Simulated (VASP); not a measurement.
# YCu (Pm-3m) in VASP: a series of runs, part 2 of 2

VASP 6.6.1. Earlier steps stand in the parts before.

**4. Relaxation of cell and atoms, PBE**

Input file INCAR:

```
PREC = Accurate
ENCUT = 600
EDIFF = 1E-6
ISMEAR = -1
SIGMA = 0.05
LREAL = False
LASPH = True
NELM = 100
ALGO = Normal
ISIF = 3
LWAVE = False
LCHARG = False
GGA = PE
IBRION = 2
NSW = 40
EDIFFG = -0.02
```

Input file KPOINTS:

```
regular mesh
0
Gamma
  8 8 8
```

Input file POSCAR:

```
YCu
1.0
    3.4581153900      0.0000000000      0.0000000000
    0.0000000000      3.4581153900      0.0000000000
    0.0000000000      0.0000000000      3.4581153900
Y Cu
1 1
Direct
    0.0000000000      0.0000000000      0.0000000000
    0.5000000000      0.5000000000      0.5000000000
```

Potentials or basis: VASP PAW PBE potentials, release 54 (Y_sv, Cu).

Command:

```
> cat potpaw_PBE.54/Y_sv/POTCAR potpaw_PBE.54/Cu/POTCAR > POTCAR
> mpirun -np 1 vasp_std > vasp.out
```

OUTCAR:

```text
PREC = Accurate
   ENCUT = 600
   EDIFF = 1E-6
   ISMEAR = -1
   LREAL = False
   LASPH = True
   NELM = 100
   ISIF = 3
   GGA = PE
   IBRION = 2
   NSW = 40
   EDIFFG = -0.02

 ion  position               nearest neighbor table
   1  0.000  0.000  0.000-   2 2.99   2 2.99   2 2.99   2 2.99   2 2.99   2 2.99   2 2.99   2 2.99

   2  0.500  0.500  0.500-   1 2.99   1 2.99   1 2.99   1 2.99   1 2.99   1 2.99   1 2.99   1 2.99

  LATTYP: Found a simple cubic cell.
 ALAT       =     3.4581153900

  Lattice vectors:

 A1 = (   3.4581153900,   0.0000000000,   0.0000000000)
 A2 = (   0.0000000000,   3.4581153900,   0.0000000000)
 A3 = (   0.0000000000,   0.0000000000,   3.4581153900)

Analysis of symmetry for initial positions (statically):
=====================================================================
 Subroutine PRICEL returns:
 Original cell was already a primitive cell.

 Routine SETGRP: Setting up the symmetry group for a
 simple cubic supercell.

 Subroutine GETGRP returns: Found 48 space group operations
 (whereof 48 operations were pure point group operations)
 out of a pool of 48 trial point group operations.

The static configuration has the point symmetry O_h .

Analysis of symmetry for dynamics (positions and initial velocities):
=====================================================================
 Subroutine PRICEL returns:
 Original cell was already a primitive cell.

 Routine SETGRP: Setting up the symmetry group for a
 simple cubic supercell.

 Subroutine GETGRP returns: Found 48 space group operations
 (whereof 48 operations were pure point group operations)
 out of a pool of 48 trial point group operations.

The dynamic configuration has the point symmetry O_h .

 Subroutine INISYM returns: Found 48 space group operations
 (whereof 48 operations are pure point group operations),
 and found     1 'primitive' translations

[... 138 lines left out ...]
  ---------------------------------------------------
  ext. energy  EPLUGINS =         0.00000000
  ---------------------------------------------------
  free energy    TOTEN  =       -10.66588183 eV

  energy without entropy =      -10.65190505  energy(sigma->0) =      -10.65889344

------------------------ aborting loop because EDIFF is reached ----------------------------------------

  FORCE on cell =-STRESS in cart. coord.  units (eV):
  Direction    XX          YY          ZZ          XY          YZ          ZX
  --------------------------------------------------------------------------------------
  -------------------------------------------------------------------------------------
  Total        0.3598605      0.3598605      0.3598605      0.0000000      0.0000000      0.0000000
  in kB       13.9420393     13.9420393     13.9420393      0.0000000      0.0000000      0.0000000
  external PRESSURE =      13.9420393 kB  Pullay stress =       0.0000000 kB
[... 59 lines left out ...]
--------------------------------------- Ionic step        3  -------------------------------------------

 number of electron      22.0000023 magnetization

 Free energy of the ion-electron system (eV)
  ---------------------------------------------------
  ext. energy  EPLUGINS =         0.00000000
  ---------------------------------------------------
  free energy    TOTEN  =       -10.66962598 eV

  energy without entropy =      -10.65535488  energy(sigma->0) =      -10.66249043

 E-fermi :   4.7466     XC(G=0): -10.6109

 val. band max:        4.7060529225   @ k =   0.2500   0.0000   0.0000
 cond. band min:       4.7534808737   @ k =   0.5000   0.5000   0.1250
 fundamental gap:      0.0474279513
 Fermi energy:         4.7465528881

 k-point     1 :       0.0000    0.0000    0.0000
  band No.  band energies     occupation
      1     -38.0953      2.00000
      2     -17.9029      2.00000
      3     -17.9029      2.00000
      4     -17.9029      2.00000
      5      -1.7924      2.00000
      6       1.1024      2.00000
      7       1.1024      2.00000
      8       1.8009      2.00000
      9       1.8009      2.00000
     10       1.8009      2.00000
     11       5.1201      0.00114
     12       5.1201      0.00114
     13       9.3076      0.00000
     14       9.3076      0.00000
[... 401 lines left out ...]
      2     -18.2616      2.00000
      3     -18.1966      2.00000
      4     -17.8910      2.00000
      5       0.8339      2.00000
      6       1.2126      2.00000
      7       1.5628      2.00000
      8       1.5699      2.00000
      9       1.9749      2.00000
     10       2.5222      2.00000
     11       4.1469      1.99999
     12       4.9509      0.03302
     13       6.1776      0.00000
     14       8.2173      0.00000
     15       8.2601      0.00000

 [... further k-points ...]

------------------------ aborting loop because EDIFF is reached ----------------------------------------

  FORCE on cell =-STRESS in cart. coord.  units (eV):
  Direction    XX          YY          ZZ          XY          YZ          ZX
  --------------------------------------------------------------------------------------
  -------------------------------------------------------------------------------------
  Total       -0.0064357     -0.0064357     -0.0064357      0.0000000      0.0000000      0.0000000
  in kB       -0.2442556     -0.2442556     -0.2442556      0.0000000      0.0000000      0.0000000
  external PRESSURE =      -0.2442556 kB  Pullay stress =       0.0000000 kB
[... 17 lines left out ...]
  FREE ENERGIE OF THE ION-ELECTRON SYSTEM (eV)
  ---------------------------------------------------
  free  energy   TOTEN  =       -10.6696259786 eV

  energy  without entropy=      -10.6553548849  energy(sigma->0) =      -10.66249043

 reached required accuracy - stopping structural energy minimisation
```

CONTCAR:

```text
YCu
   1.00000000000000
     3.4819288229532130    0.0000000000000000    0.0000000000000000
     0.0000000000000000    3.4819288229532130    0.0000000000000000
    -0.0000000000000000    0.0000000000000000    3.4819288229532130
  Y               Cu
     1     1
Direct
     0.0000000000000000    0.0000000000000000    0.0000000000000000
     0.5000000000000000    0.5000000000000000    0.5000000000000000

  0.00000000E+00  0.00000000E+00  0.00000000E+00
  0.00000000E+00  0.00000000E+00  0.00000000E+00
```

Wall time 54 s (1 thread of Intel Xeon Platinum 8488C (Sapphire Rapids), shared host); peak memory 0.19 GiB.

Results:

```
Free energy                            : -10.6696 eV
Relaxed volume                         : 21.11 Å³/atom
Relaxed cell                           : a = 3.482 Å, b = 3.482 Å, c = 3.482 Å, α = 90.00°, β = 90.00°, γ = 90.00°
Space group after relaxing (to 0.05 Å) : Pm-3m (No. 221)
Energy gained by relaxing              : 1.9 meV/atom
Ionic steps                            : 3
Pressure after relaxing                : 0.0 GPa
Band gap on the k mesh                 : none (metal or under the smearing width)
```

The path:
| step | energy change (eV) | largest force (eV/Å) | pressure (GPa) | volume (Å³) |
| --- | --- | --- | --- | --- |
| 1 | 0.0000 | 0.0000 | 1.39 | 41.35 |
| 2 | -0.0034 | 0.0000 | -0.35 | 42.44 |
| 3 | -0.0037 | 0.0000 | -0.02 | 42.21 |

Final structure:
```
Y Cu
1.0
     3.48193    0.00000    0.00000
     0.00000    3.48193    0.00000
     0.00000    0.00000    3.48193
Y Cu
1 1
Direct
  0.00000 0.00000 0.00000
  0.50000 0.50000 0.50000
```

**5. Relaxation of cell and atoms, PBE**

INCAR is that of step 4.

KPOINTS is that of step 4.

POSCAR is that of step 4.

Command:

```
> cat potpaw_PBE.54/Y_sv/POTCAR potpaw_PBE.54/Cu/POTCAR > POTCAR
> mpirun -np 1 vasp_std > vasp.out
```

Wall time 42 s (1 thread of Intel Xeon Platinum 8488C (Sapphire Rapids), shared host); peak memory 0.2 GiB.

Results (log left out):

```yaml
Free_energy: -10.6696 eV
Relaxed_volume: 21.11 Å³/atom
Relaxed_cell: a = 3.482 Å, b = 3.482 Å, c = 3.482 Å, α = 90.00°, β = 90.00°, γ = 90.00°
Space_group_after_relaxing_to_0.05_Å: Pm-3m (No. 221)
Energy_gained_by_relaxing: 1.9 meV/atom
Ionic_steps: 3
Pressure_after_relaxing: 0.0 GPa
Band_gap_on_the_k_mesh: none (metal or under the smearing width)
```

Step by step:
| step | energy change (eV) | largest force (eV/Å) | pressure (GPa) | volume (Å³) |
| --- | --- | --- | --- | --- |
| 1 | 0.0000 | 0.0000 | 1.39 | 41.35 |
| 2 | -0.0034 | 0.0000 | -0.35 | 42.44 |
| 3 | -0.0037 | 0.0000 | -0.02 | 42.21 |

Final structure:
```
Y Cu
1.0
     3.48193    0.00000    0.00000
     0.00000    3.48193    0.00000
     0.00000    0.00000    3.48193
Y Cu
1 1
Direct
  0.00000 0.00000 0.00000
  0.50000 0.50000 0.50000
```

Levels at points of the mesh, in eV from the Fermi level:
```tsv
k point	band 9	band 10	band 11	band 12	band 13	band 14
(0.00, 0.00, 0.00)	-2.95	-2.95	0.37	0.37	4.56	4.56
(0.50, 0.00, 0.00)	-3.00	-2.87	-2.17	0.28	1.66	1.66
(0.50, 0.50, 0.00)	-2.67	-2.14	0.50	0.50	0.77	3.22
(0.50, 0.50, 0.50)	-2.66	-1.70	-1.70	-1.70	1.49	5.96
```

**6. Relaxation of cell and atoms, PBE**

Input file INCAR:

```
ALGO = Normal ; EDIFF = 1E-5
EDIFFG = -0.02 ; ENCUT = 600
GGA = PE ; IBRION = 2
ISIF = 3 ; ISMEAR = 0
LASPH = T ; LCHARG = F
LREAL = F ; LWAVE = F
NELM = 100 ; NSW = 40
PREC = Accurate ; SIGMA = 0.1
```

Input file KPOINTS:

```
k-points
0
Gamma
  8 8 8
```

POSCAR is that of step 5.

Potentials or basis: VASP PAW PBE potentials, release 64 (Y_sv, Cu).

Command:

```
> cat potpaw_PBE.64/Y_sv/POTCAR potpaw_PBE.64/Cu/POTCAR > POTCAR
> mpirun -np 1 vasp_std > vasp.out
```

Run time: 78 s. Hardware: 1 thread of Intel Xeon Platinum 8488C (Sapphire Rapids), shared host; peak memory 0.19 GiB.

It converged, with:

- Free energy: -10.6667 eV
- Relaxed volume: 21.03 Å³/atom
- Relaxed cell: a = 3.478 Å, b = 3.478 Å, c = 3.478 Å, α = 90.00°, β = 90.00°, γ = 90.00°
- Space group after relaxing (to 0.05 Å): Pm-3m (No. 221)
- Energy gained by relaxing: 1.8 meV/atom
- Ionic steps: 7
- Pressure after relaxing: 0.0 GPa
- Band gap on the k mesh: none (metal or under the smearing width)

The path:
| step | energy change (eV) | largest force (eV/Å) | pressure (GPa) | volume (Å³) |
| --- | --- | --- | --- | --- |
| 1 | 0.0000 | 0.0000 | 0.85 | 41.35 |
| 2 | -0.0035 | 0.0000 | 0.70 | 42.01 |
| 3 | 0.0122 | 0.0000 | -2.79 | 44.02 |
| 4 | -0.0035 | 0.0000 | -0.51 | 42.39 |
| 5 | -0.0037 | 0.0000 | -0.97 | 42.23 |
| 6 | -0.0036 | 0.0000 | -0.49 | 42.10 |
| 7 | -0.0036 | 0.0000 | 0.01 | 42.06 |

Final structure:
```
Y Cu
1.0
     3.47780    0.00000    0.00000
     0.00000    3.47780    0.00000
     0.00000    0.00000    3.47780
Y Cu
1 1
Direct
  0.00000 0.00000 0.00000
  0.50000 0.50000 0.50000
```

Levels at points of the mesh, in eV from the Fermi level:
```csv
k point,band 9,band 10,band 11,band 12,band 13,band 14
"(0.00, 0.00, 0.00)",-2.96,-2.96,0.37,0.37,4.57,4.57
"(0.50, 0.00, 0.00)",-3.01,-2.88,-2.18,0.27,1.66,1.66
"(0.50, 0.50, 0.00)",-2.68,-2.15,0.50,0.50,0.77,3.23
"(0.50, 0.50, 0.50)",-2.67,-1.71,-1.71,-1.71,1.49,5.98
```

**7. Overview**

```tsv
potentials or basis	smearing	other keys	gap on the mesh (eV)	pressure (GPa)	relaxed volume (Å³/atom)
VASP PAW PBE potentials, release 64 (Y_sv_GW, Cu_sv_GW)	fermi-dirac 0.05 eV	-	none	0.0	20.70
VASP PAW PBE potentials, release 64 (Y_sv_GW, Cu_GW)	fermi-dirac 0.05 eV	-	none	-0.1	20.96
VASP PAW PBE potentials, release 54 (Y_sv, Cu)	fermi-dirac 0.05 eV	-	none	0.0	21.11
VASP PAW PBE potentials, release 64 (Y_sv, Cu)	gaussian 0.1 eV	ISMEAR = 0; SIGMA = 0.1; EDIFF = 1e-05	none	0.0	21.03
```

Alike in all rows: task relaxation of cell and atoms; level PBE; no spin polarisation; cell relaxed; k mesh 8 × 8 × 8; cutoff (eV) 600.

Total energies depend on the potentials used, so only differences within one code and one set of settings carry meaning.
